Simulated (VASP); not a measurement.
# TiClO (Pmmn) in VASP: further runs

Runs on TiClO. Level: PBEsol+D4. Tasks: single point.

Program: VASP 6.6.1. These are calculated values, not measurements. Logs are shortened: lines on timing, memory, paths and dates and some standing lists are left out, and cuts for length are marked.

**What was measured.**

“Unusual quasi-one-dimensional electron dispersions in the spin-1/2 quantum magnet TiOCl”, 2005, arxiv:cond-mat/0506203 quotes, for a bulk crystal of TiClO: band gap 2 eV (optical).

The runs below are set against these values where they give the same quantity.

### 1 The cell of the first run

Symmetry: Pmmn, No. 59, orthorhombic system. Conventional cell: a = 3.287 Å, b = 3.686 Å, c = 7.810 Å, α = 90.00°, β = 90.00°, γ = 90.00°. Within 2.5 Å of Ti (site symmetry mm2) lie 4 O at 1.90 to 2.20 Å and 2 Cl at 2.26 Å. Cl (site symmetry mm2) has 2 Ti at 2.26 Å and 5 O at 3.01 to 3.17 Å and 2 Cl at 3.29 Å within 3.3 Å. Within 2.5 Å of O (site symmetry mm2) lie 4 Ti at 1.90 to 2.20 Å.

### 2 Single point, PBEsol+D4

INCAR

```
PREC     = Accurate       # precision mode
ENCUT    = 520            # plane-wave cutoff, eV
EDIFF    = 1E-6           # SCF threshold, eV
ISMEAR   = -1             # smearing method
SIGMA    = 0.1            # smearing width, eV
LREAL    = F              # projectors in reciprocal space
LASPH    = T              # aspherical terms in the spheres
NELM     = 80             # most SCF steps
ALGO     = Normal         # electronic algorithm
ISIF     = 2              # what is computed and relaxed
LWAVE    = F              # write WAVECAR
LCHARG   = F              # write CHGCAR
GGA      = PS             # functional
IVDW     = 13             # dispersion correction
NBANDS   = 34             # bands
```

KPOINTS

```
regular mesh
0
Gamma
  8 7 4
```

POSCAR

```
TiClO
1.0
    3.2873502326      0.0000000000      0.0000000000
    0.0000000000      3.6861116514      0.0000000000
    0.0000000000      0.0000000000      7.8098882745
Ti Cl O
2 2 2
Direct
    0.0000000000      0.5000000000      0.1220000000
    0.5000000000      0.0000000000      0.8780000000
    0.5000000000      0.5000000000      0.3200000000
    0.0000000000      0.0000000000      0.6800000000
    0.5000000000      0.5000000000      0.9350000000
    0.0000000000      0.0000000000      0.0650000000
```

Potentials or basis: VASP PAW PBE potentials, release 64 (Ti_sv, Cl, O).

On the command line:

```console
cat potpaw_PBE.64/Ti_sv/POTCAR potpaw_PBE.64/Cl/POTCAR potpaw_PBE.64/O/POTCAR > POTCAR
mpirun -np 1 vasp_std > vasp.out
```

OUTCAR:

```text
PREC = Accurate
   ENCUT = 520
   EDIFF = 1E-6
   ISMEAR = -1
   LREAL = F
   LASPH = T
   NELM = 80
   ISIF = 2
   GGA = PS
   IVDW = 13

 ion  position               nearest neighbor table
   1  0.000  0.500  0.122-   6 1.90   6 1.90   5 2.20   5 2.20   3 2.26   3 2.26
   2  0.500  0.000  0.878-   5 1.90   5 1.90   6 2.20   6 2.20   4 2.26   4 2.26
   3  0.500  0.500  0.320-   1 2.26   1 2.26
   4  0.000  0.000  0.680-   2 2.26   2 2.26
   5  0.500  0.500  0.935-   2 1.90   2 1.90   1 2.20   1 2.20
   6  0.000  0.000  0.065-   1 1.90   1 1.90   2 2.20   2 2.20

  LATTYP: Found a simple orthorhombic cell.
 ALAT       =     3.2873502326
 B/A-ratio  =     1.1213017752
 C/A-ratio  =     2.3757396450

  Lattice vectors:

 A1 = (   3.2873502326,   0.0000000000,   0.0000000000)
 A2 = (   0.0000000000,   3.6861116514,   0.0000000000)
 A3 = (   0.0000000000,   0.0000000000,   7.8098882745)

Analysis of symmetry for initial positions (statically):
=====================================================================
 Subroutine PRICEL returns:
 Original cell was already a primitive cell.

 Routine SETGRP: Setting up the symmetry group for a
 simple orthorhombic supercell.

 Subroutine GETGRP returns: Found  8 space group operations
 (whereof  4 operations were pure point group operations)
 out of a pool of  8 trial point group operations.

The static configuration has the point symmetry C_2v.
 The point group associated with its full space group is D_2h.

Analysis of symmetry for dynamics (positions and initial velocities):
=====================================================================
 Subroutine PRICEL returns:
 Original cell was already a primitive cell.

 Routine SETGRP: Setting up the symmetry group for a
 simple orthorhombic supercell.

 Subroutine GETGRP returns: Found  8 space group operations
 (whereof  4 operations were pure point group operations)
 out of a pool of  8 trial point group operations.

The dynamic configuration has the point symmetry C_2v.
 The point group associated with its full space group is D_2h.

 Subroutine INISYM returns: Found  8 space group operations
 (whereof  4 operations are pure point group operations),
 and found     1 'primitive' translations

----------------------------------------------------------------------------------------

                                     Primitive cell

  volume of cell :      94.6366

  direct lattice vectors                    reciprocal lattice vectors
     3.287350233  0.000000000  0.000000000     0.304196368  0.000000000  0.000000000
     0.000000000  3.686111651  0.000000000     0.000000000  0.271288581  0.000000000
     0.000000000  0.000000000  7.809888274     0.000000000  0.000000000  0.128042805

  length of vectors
     3.287350233  3.686111651  7.809888274     0.304196368  0.271288581  0.128042805

  position of ions in fractional coordinates (direct lattice)
     0.000000000  0.500000000  0.122000000
     0.500000000  0.000000000  0.878000000
     0.500000000  0.500000000  0.320000000
     0.000000000  0.000000000  0.680000000
     0.500000000  0.500000000  0.935000000
     0.000000000  0.000000000  0.065000000

  ion indices of the primitive-cell ions
   primitive index   ion index
                 1           1
                 2           2
                 3           3
                 4           4
                 5           5
                 6           6

----------------------------------------------------------------------------------------

 KPOINTS: regular mesh

Automatic generation of k-mesh.
 Grid dimensions read from file:
 generate k-points for:    8    7    4

 Generating k-lattice:

  Cartesian coordinates                     Fractional coordinates (reciprocal lattice)
     0.038024546  0.000000000  0.000000000     0.125000000  0.000000000  0.000000000
     0.000000000  0.038755512  0.000000000     0.000000000  0.142857143  0.000000000
     0.000000000  0.000000000  0.032010701     0.000000000  0.000000000  0.250000000

  Length of vectors
     0.038024546  0.038755512  0.032010701

  Shift w.r.t. Gamma in fractional coordinates (k-lattice)
     0.000000000  0.000000000  0.000000000

 Subroutine IBZKPT returns following result:
 ===========================================

 Found     60 irreducible k-points:

 Following reciprocal coordinates:
            Coordinates               Weight
  0.000000  0.000000  0.000000      1.000000
  0.125000  0.000000  0.000000      2.000000
  0.250000  0.000000  0.000000      2.000000
  0.375000  0.000000  0.000000      2.000000
  0.500000  0.000000  0.000000      1.000000
  0.000000  0.142857  0.000000      2.000000
[... 16 lines left out ...]
  0.250000  0.000000  0.250000      4.000000
  0.375000  0.000000  0.250000      4.000000
 [... further k-points ...]
   k-points           NKPTS =     60   k-points in BZ     NKDIM =     60   number of bands    NBANDS=     34
   number of dos      NEDOS =    301   number of ions     NIONS =      6
   total plane-waves  NPLWV =  40320
   dimension x,y,z NGX =    24 NGY =   28 NGZ =   60
   dimension x,y,z NGXF=    48 NGYF=   56 NGZF=  120
   ions per type =               2   2   2
   NGX,Y,Z   is equivalent  to a cutoff of  12.14, 12.63, 12.77 a.u.
   NGXF,Y,Z  is equivalent  to a cutoff of  24.27, 25.26, 25.54 a.u.
 SYSTEM =  unknown system
   PREC   = accura    normal or accurate (medium, high low for compatibility)
   ISTART =      0    job   : 0-new  1-cont  2-samecut
   ICHARG =      2    charge: 1-file 2-atom 10-const
   ISPIN  =      1    spin polarized calculation?
   LNONCOLLINEAR =      F non collinear calculations
   LSORBIT =      F    spin-orbit coupling
   LASPH  =      T    aspherical Exc in radial PAW
   ENCUT  =  520.0 eV  38.22 Ry    6.18 a.u.   6.11  6.85 14.52*2*pi/ulx,y,z
   NELM   =     80;   NELMIN=  2; NELMDL= -5     # of ELM steps
   EDIFF  = 0.1E-05   stopping-criterion for ELM
   LREAL  =      F    real-space projection
   EDIFFG = 0.1E-04   stopping-criterion for IOM
   NSW    =      0    number of steps for IOM
   IBRION =     -1    ionic relax: 0-MD 1-quasi-New 2-CG
   NFREE  =      0    steps in history (QN), initial steepest desc. (CG)
   ISIF   =      2    stress and relaxation
   ISYM   =      2    0-nonsym 1-usesym 2-fastsym
   POTIM  = 0.5000    time-step for ionic-motion
   TEBEG  =    0.0;   TEEND  =   0.0 temperature during run
   PSTRESS=    0.0 pullay stress
   NELECT =      50.0000    total number of electrons
   NUPDOWN=      -1.0000    fix difference up-down
   EMIN   =  10.00;   EMAX   =-10.00  energy-range for DOS
   EFERMI =   0.00;   METHOD = LEGACY
   ISMEAR =    -1;   SIGMA  =   0.10  broadening in eV -4-tet -1-fermi 0-gaus
   EFERMI_NEDOS =   21; number of points for ismear=-14 and -15
   IALGO  =     38    algorithm
   IMIX   =      4    mixing-type and parameters
     AMIX     =   0.40;   BMIX     =  1.00
     AMIX_MAG =   1.60;   BMIX_MAG =  1.00
  volume/ion in A,a.u.               =      15.77       106.44
  Fermi-wavevector in a.u.,A,eV,Ry     =   1.323463  2.500982 23.831336  1.751554
  Thomas-Fermi vector in A             =   2.453069
   LORBIT       =      0    0 simple, 1 ext, 2 COOP (PROOUT), +10 PAW based schemes
   GGA     = PS    functional components
   LHFCALC =     F    Hartree Fock is set to
   AEXX    =    0.0000 exact exchange contribution
   IVDW    =    13    specifies the selected vdW correction
   LEPSILON=     F    determine dielectric tensor
   LRPA    =     F    only Hartree local field effects (RPA)
 non-spin polarized calculation
  energy-cutoff  :      520.00
  volume of cell :       94.64
 maximum number of plane-waves:      2580
   NGX = 13   NGY = 13   NGZ = 29

 number of electron      50.0000004 magnetization

 Free energy of the ion-electron system (eV)
  ---------------------------------------------------
  ext. energy  EPLUGINS =         0.00000000
  ---------------------------------------------------
  free energy    TOTEN  =       -44.64547924 eV

  energy without entropy =      -44.48127131  energy(sigma->0) =      -44.56337527

 E-fermi :   6.3531     XC(G=0): -10.1472

 val. band max:        6.3292164137   @ k =   0.0000   0.1429   0.0000
 cond. band min:       6.3588157288   @ k =   0.2500   0.1429   0.5000
 fundamental gap:      0.0295993151
 Fermi energy:         6.3531110335

 k-point     1 :       0.0000    0.0000    0.0000
  band No.  band energies     occupation
      1     -51.7991      2.00000
      2     -51.7535      2.00000
      3     -28.4472      2.00000
      4     -28.3116      2.00000
      5     -28.2309      2.00000
      6     -28.1292      2.00000
[... 26 lines left out ...]
     33       8.8679      0.00000
     34       8.9113      0.00000

 k-point     2 :       0.1250    0.0000    0.0000
  band No.  band energies     occupation
      1     -51.7957      2.00000
      2     -51.7535      2.00000
      3     -28.4404      2.00000
      4     -28.3150      2.00000
      5     -28.2253      2.00000
      6     -28.1632      2.00000
[... 26 lines left out ...]
     33       9.0669      0.00000
     34       9.2066      0.00000

 k-point     3 :       0.2500    0.0000    0.0000
  band No.  band energies     occupation
      1     -51.7867      2.00000
      2     -51.7543      2.00000
      3     -28.4216      2.00000
      4     -28.3255      2.00000
      5     -28.2287      2.00000
      6     -28.2281      2.00000
[... 26 lines left out ...]
     33       9.2968      0.00000
     34       9.3887      0.00000
[... 704 lines left out ...]
 k-point    23 :       0.2500    0.0000    0.2500
  band No.  band energies     occupation
      1     -51.7867      2.00000
      2     -51.7544      2.00000
      3     -28.4216      2.00000
      4     -28.3255      2.00000
      5     -28.2287      2.00000
      6     -28.2281      2.00000
[... 26 lines left out ...]
     33       9.2628      0.00000
     34       9.3578      0.00000

 k-point    24 :       0.3750    0.0000    0.2500
  band No.  band energies     occupation
      1     -51.7752      2.00000
      2     -51.7577      2.00000
      3     -28.3954      2.00000
      4     -28.3434      2.00000
      5     -28.2833      2.00000
      6     -28.2679      2.00000
[... 26 lines left out ...]
     33       9.1874      0.00000
     34       9.4405      0.00000

 [... further k-points ...]

------------------------ aborting loop because EDIFF is reached ----------------------------------------

  DFT-D4 for vdW energy calculation

  Edisp (eV):   -0.71041

  FORCE on cell =-STRESS in cart. coord.  units (eV):
  Direction    XX          YY          ZZ          XY          YZ          ZX
  --------------------------------------------------------------------------------------
  -------------------------------------------------------------------------------------
  Total       1.99798     5.44125     6.56692     0.00000     0.00000     0.00000
  in kB      33.82538    92.11910   111.17653     0.00000     0.00000     0.00000
  external pressure =       79.04 kB  Pullay stress =        0.00 kB

 VOLUME and BASIS-vectors are now :
 -----------------------------------------------------------------------------
  energy-cutoff  :      520.00
  volume of cell :       94.64
      direct lattice vectors                 reciprocal lattice vectors
     3.287350233  0.000000000  0.000000000     0.304196368  0.000000000  0.000000000
     0.000000000  3.686111651  0.000000000     0.000000000  0.271288581  0.000000000
     0.000000000  0.000000000  7.809888274     0.000000000  0.000000000  0.128042805

 POSITION                                       TOTAL-FORCE (eV/Angst)
 -----------------------------------------------------------------------------------
      0.00000      1.84306      0.95281         0.000000      0.000000     -1.832142
      1.64368      0.00000      6.85708         0.000000      0.000000      1.832142
      1.64368      1.84306      2.49916         0.000000      0.000000      2.139831
      0.00000      0.00000      5.31072         0.000000      0.000000     -2.139831
      1.64368      1.84306      7.30225         0.000000      0.000000      0.233729
      0.00000      0.00000      0.50764         0.000000      0.000000     -0.233729
 -----------------------------------------------------------------------------------
    total drift:                                0.000000      0.000000      0.000000

  FREE ENERGIE OF THE ION-ELECTRON SYSTEM (eV)
  ---------------------------------------------------
  free  energy   TOTEN  =       -45.3558893356 eV

  energy  without entropy=      -45.1916814091  energy(sigma->0) =      -45.27378537
```

Wall time 2.5 min (1 thread of Intel Xeon Platinum 8559C (Emerald Rapids), shared host); peak memory 0.3 GiB.

Results:

| Item | Value |
| --- | --- |
| Free energy | -45.3559 eV |
| Pressure | 7.9 GPa |
| Largest force | 2.140 eV/Å |
| Band gap on the k mesh | zero (bands 25 and 26 overlap by 0.79 eV) |
| Dispersion energy per atom | -0.118 eV |

Forces in eV/Å, atoms in the order of the input:
```
Ti   0.000  0.000 -1.832
Ti   0.000  0.000  1.832
Cl   0.000  0.000  2.140
Cl   0.000  0.000 -2.140
O    0.000  0.000  0.234
O    0.000  0.000 -0.234
```

Caveat: the stress differs along the axes, from 3 to 11 GPa; the PAW data sets were made with another functional, which shifts forces and pressure a little; semilocal functionals often make such compounds metallic where correlation or magnetic order opens a gap, which also shifts bond lengths.

### 3 Single point, PBEsol+D4

This run uses another cell than the first one, of 16.23 Å³/atom.

INCAR

```
SYSTEM = TiClO
PREC     = Accurate       ! precision mode
ENCUT    = 520            ! plane-wave cutoff, eV
EDIFF    = 1E-7           ! SCF threshold, eV
ISMEAR   = -1             ! smearing method
SIGMA    = 0.1            ! smearing width, eV
LREAL    = .False.        ! projectors in reciprocal space
LASPH    = .True.         ! aspherical terms in the spheres
NELM     = 100            ! most SCF steps
ALGO     = Normal         ! electronic algorithm
ISIF     = 2              ! what is computed and relaxed
LWAVE    = .False.        ! write WAVECAR
LCHARG   = .True.         ! write CHGCAR
GGA      = PS             ! functional
IVDW     = 13             ! dispersion correction
LELF     = .True.         ! ELF
LVHAR    = .True.       
NBANDS   = 34             ! bands
```

KPOINTS

```
regular mesh
0
Gamma
  8 7 4
  0 0 0
```

Edit POSCAR of step 2 so:

```diff
@@ -2,5 +2,5 @@
 1.0
-    3.2873502326      0.0000000000      0.0000000000
-    0.0000000000      3.6861116514      0.0000000000
-    0.0000000000      0.0000000000      7.8098882745
+    3.3188100411      0.0000000000      0.0000000000
+    0.0000000000      3.7213875905      0.0000000000
+    0.0000000000      0.0000000000      7.8846285888
 Ti Cl O
```

Potentials or basis: VASP PAW PBE potentials, release 64 (Ti_sv, Cl, O).

On the command line:

```console
cat potpaw_PBE.64/Ti_sv/POTCAR potpaw_PBE.64/Cl/POTCAR potpaw_PBE.64/O/POTCAR > POTCAR
mpirun -np 1 vasp_std > vasp.out
```

Run time: 3.5 min. Hardware: 1 thread of Intel Xeon Platinum 8559C (Emerald Rapids), shared host; peak memory 0.31 GiB.

It converged, with:

- Free energy: -45.4588 eV
- Pressure: 3.9 GPa
- Largest force: 1.829 eV/Å
- Band gap on the k mesh: zero (bands 25 and 26 overlap by 0.77 eV)
- Dispersion energy per atom: -0.115 eV

Forces on the atoms (eV/Å):
```
Ti   0.000  0.000 -1.829
Ti   0.000  0.000  1.829
Cl   0.000  0.000  1.729
Cl   0.000  0.000 -1.729
O    0.000  0.000  0.246
O    0.000  0.000 -0.246
```

Stress tensor (GPa, compression positive):
```
-0.03  0.00  0.00
 0.00  4.42  0.00
 0.00  0.00  7.43
```

Levels at points of the mesh, in eV from the Fermi level:
```
           k point  band 21  band 22  band 23  band 24  band 25  band 26  band 27  band 28
(0.00, 0.00, 0.00)    -4.68    -4.44    -4.33    -3.96    -0.61    -0.40    -0.12     0.54
(0.50, 0.00, 0.00)    -4.68    -4.68    -4.40    -4.40     0.11     0.11     0.75     0.75
(0.00, 0.00, 0.50)    -4.89    -4.60    -4.47    -4.00    -0.58    -0.40    -0.14     0.54
(0.50, 0.00, 0.50)    -4.75    -4.75    -4.40    -4.40     0.12     0.12     0.76     0.76
```

Caveat: the stress differs along the axes, from -0 to 7 GPa; the PAW data sets were made with another functional, which shifts forces and pressure a little; semilocal functionals often make such compounds metallic where correlation or magnetic order opens a gap, which also shifts bond lengths.

### 4 Single point, PBEsol+D4

This run uses another cell than the first one, of 16.69 Å³/atom.

Edit INCAR of step 3 so:

```diff
@@ -3,3 +3,3 @@
 ENCUT    = 520            ! plane-wave cutoff, eV
-EDIFF    = 1E-7           ! SCF threshold, eV
+EDIFF    = 1E-6           ! SCF threshold, eV
 ISMEAR   = -1             ! smearing method
```

KPOINTS is that of step 3.

Edit POSCAR of step 3 so:

```diff
@@ -2,5 +2,5 @@
 1.0
-    3.3188100411      0.0000000000      0.0000000000
-    0.0000000000      3.7213875905      0.0000000000
-    0.0000000000      0.0000000000      7.8846285888
+    3.3496844656      0.0000000000      0.0000000000
+    0.0000000000      3.7560071375      0.0000000000
+    0.0000000000      0.0000000000      7.9579781831
 Ti Cl O
```

On the command line:

```console
cat potpaw_PBE.64/Ti_sv/POTCAR potpaw_PBE.64/Cl/POTCAR potpaw_PBE.64/O/POTCAR > POTCAR
mpirun -np 1 vasp_std > vasp.out
```

It took 2.8 min on 1 thread of Intel Xeon Platinum 8559C (Emerald Rapids), shared host; peak memory 0.32 GiB.

The run converged. Its results:

* Free energy: -45.4982 eV
* Pressure: 0.5 GPa
* Largest force: 1.820 eV/Å
* Band gap on the k mesh: zero (bands 25 and 26 overlap by 0.74 eV)
* Dispersion energy per atom: -0.112 eV

Forces in eV/Å, atoms in the order of the input:
```
Ti   0.000  0.000 -1.820
Ti   0.000  0.000  1.820
Cl   0.000  0.000  1.358
Cl   0.000  0.000 -1.358
O    0.000  0.000  0.258
O    0.000  0.000 -0.258
```

Stress tensor (GPa, compression positive):
```
-2.98  0.00  0.00
 0.00  0.26  0.00
 0.00  0.00  4.21
```

Levels at points of the mesh, in eV from the Fermi level:
| k point | band 20 | band 21 | band 22 | band 23 | band 24 | band 25 | band 26 | band 27 | band 28 | band 29 |
| --- | --- | --- | --- | --- | --- | --- | --- | --- | --- | --- |
| (0.00, 0.00, 0.00) | -4.74 | -4.58 | -4.39 | -4.25 | -3.87 | -0.58 | -0.38 | -0.11 | 0.51 | 1.37 |
| (0.50, 0.00, 0.00) | -5.45 | -4.57 | -4.57 | -4.32 | -4.32 | 0.10 | 0.10 | 0.71 | 0.71 | 0.84 |
| (0.00, 0.00, 0.50) | -4.84 | -4.78 | -4.51 | -4.41 | -3.92 | -0.55 | -0.38 | -0.13 | 0.51 | 1.31 |
| (0.50, 0.00, 0.50) | -5.41 | -4.63 | -4.63 | -4.32 | -4.32 | 0.11 | 0.11 | 0.72 | 0.72 | 0.82 |

Caveat: the stress differs along the axes, from -3 to 4 GPa; the PAW data sets were made with another functional, which shifts forces and pressure a little; semilocal functionals often make such compounds metallic where correlation or magnetic order opens a gap, which also shifts bond lengths.

(Continued in part 2 of 2.)

The gap in the log of VASP goes by the Fermi energy; the results here count the filled bands.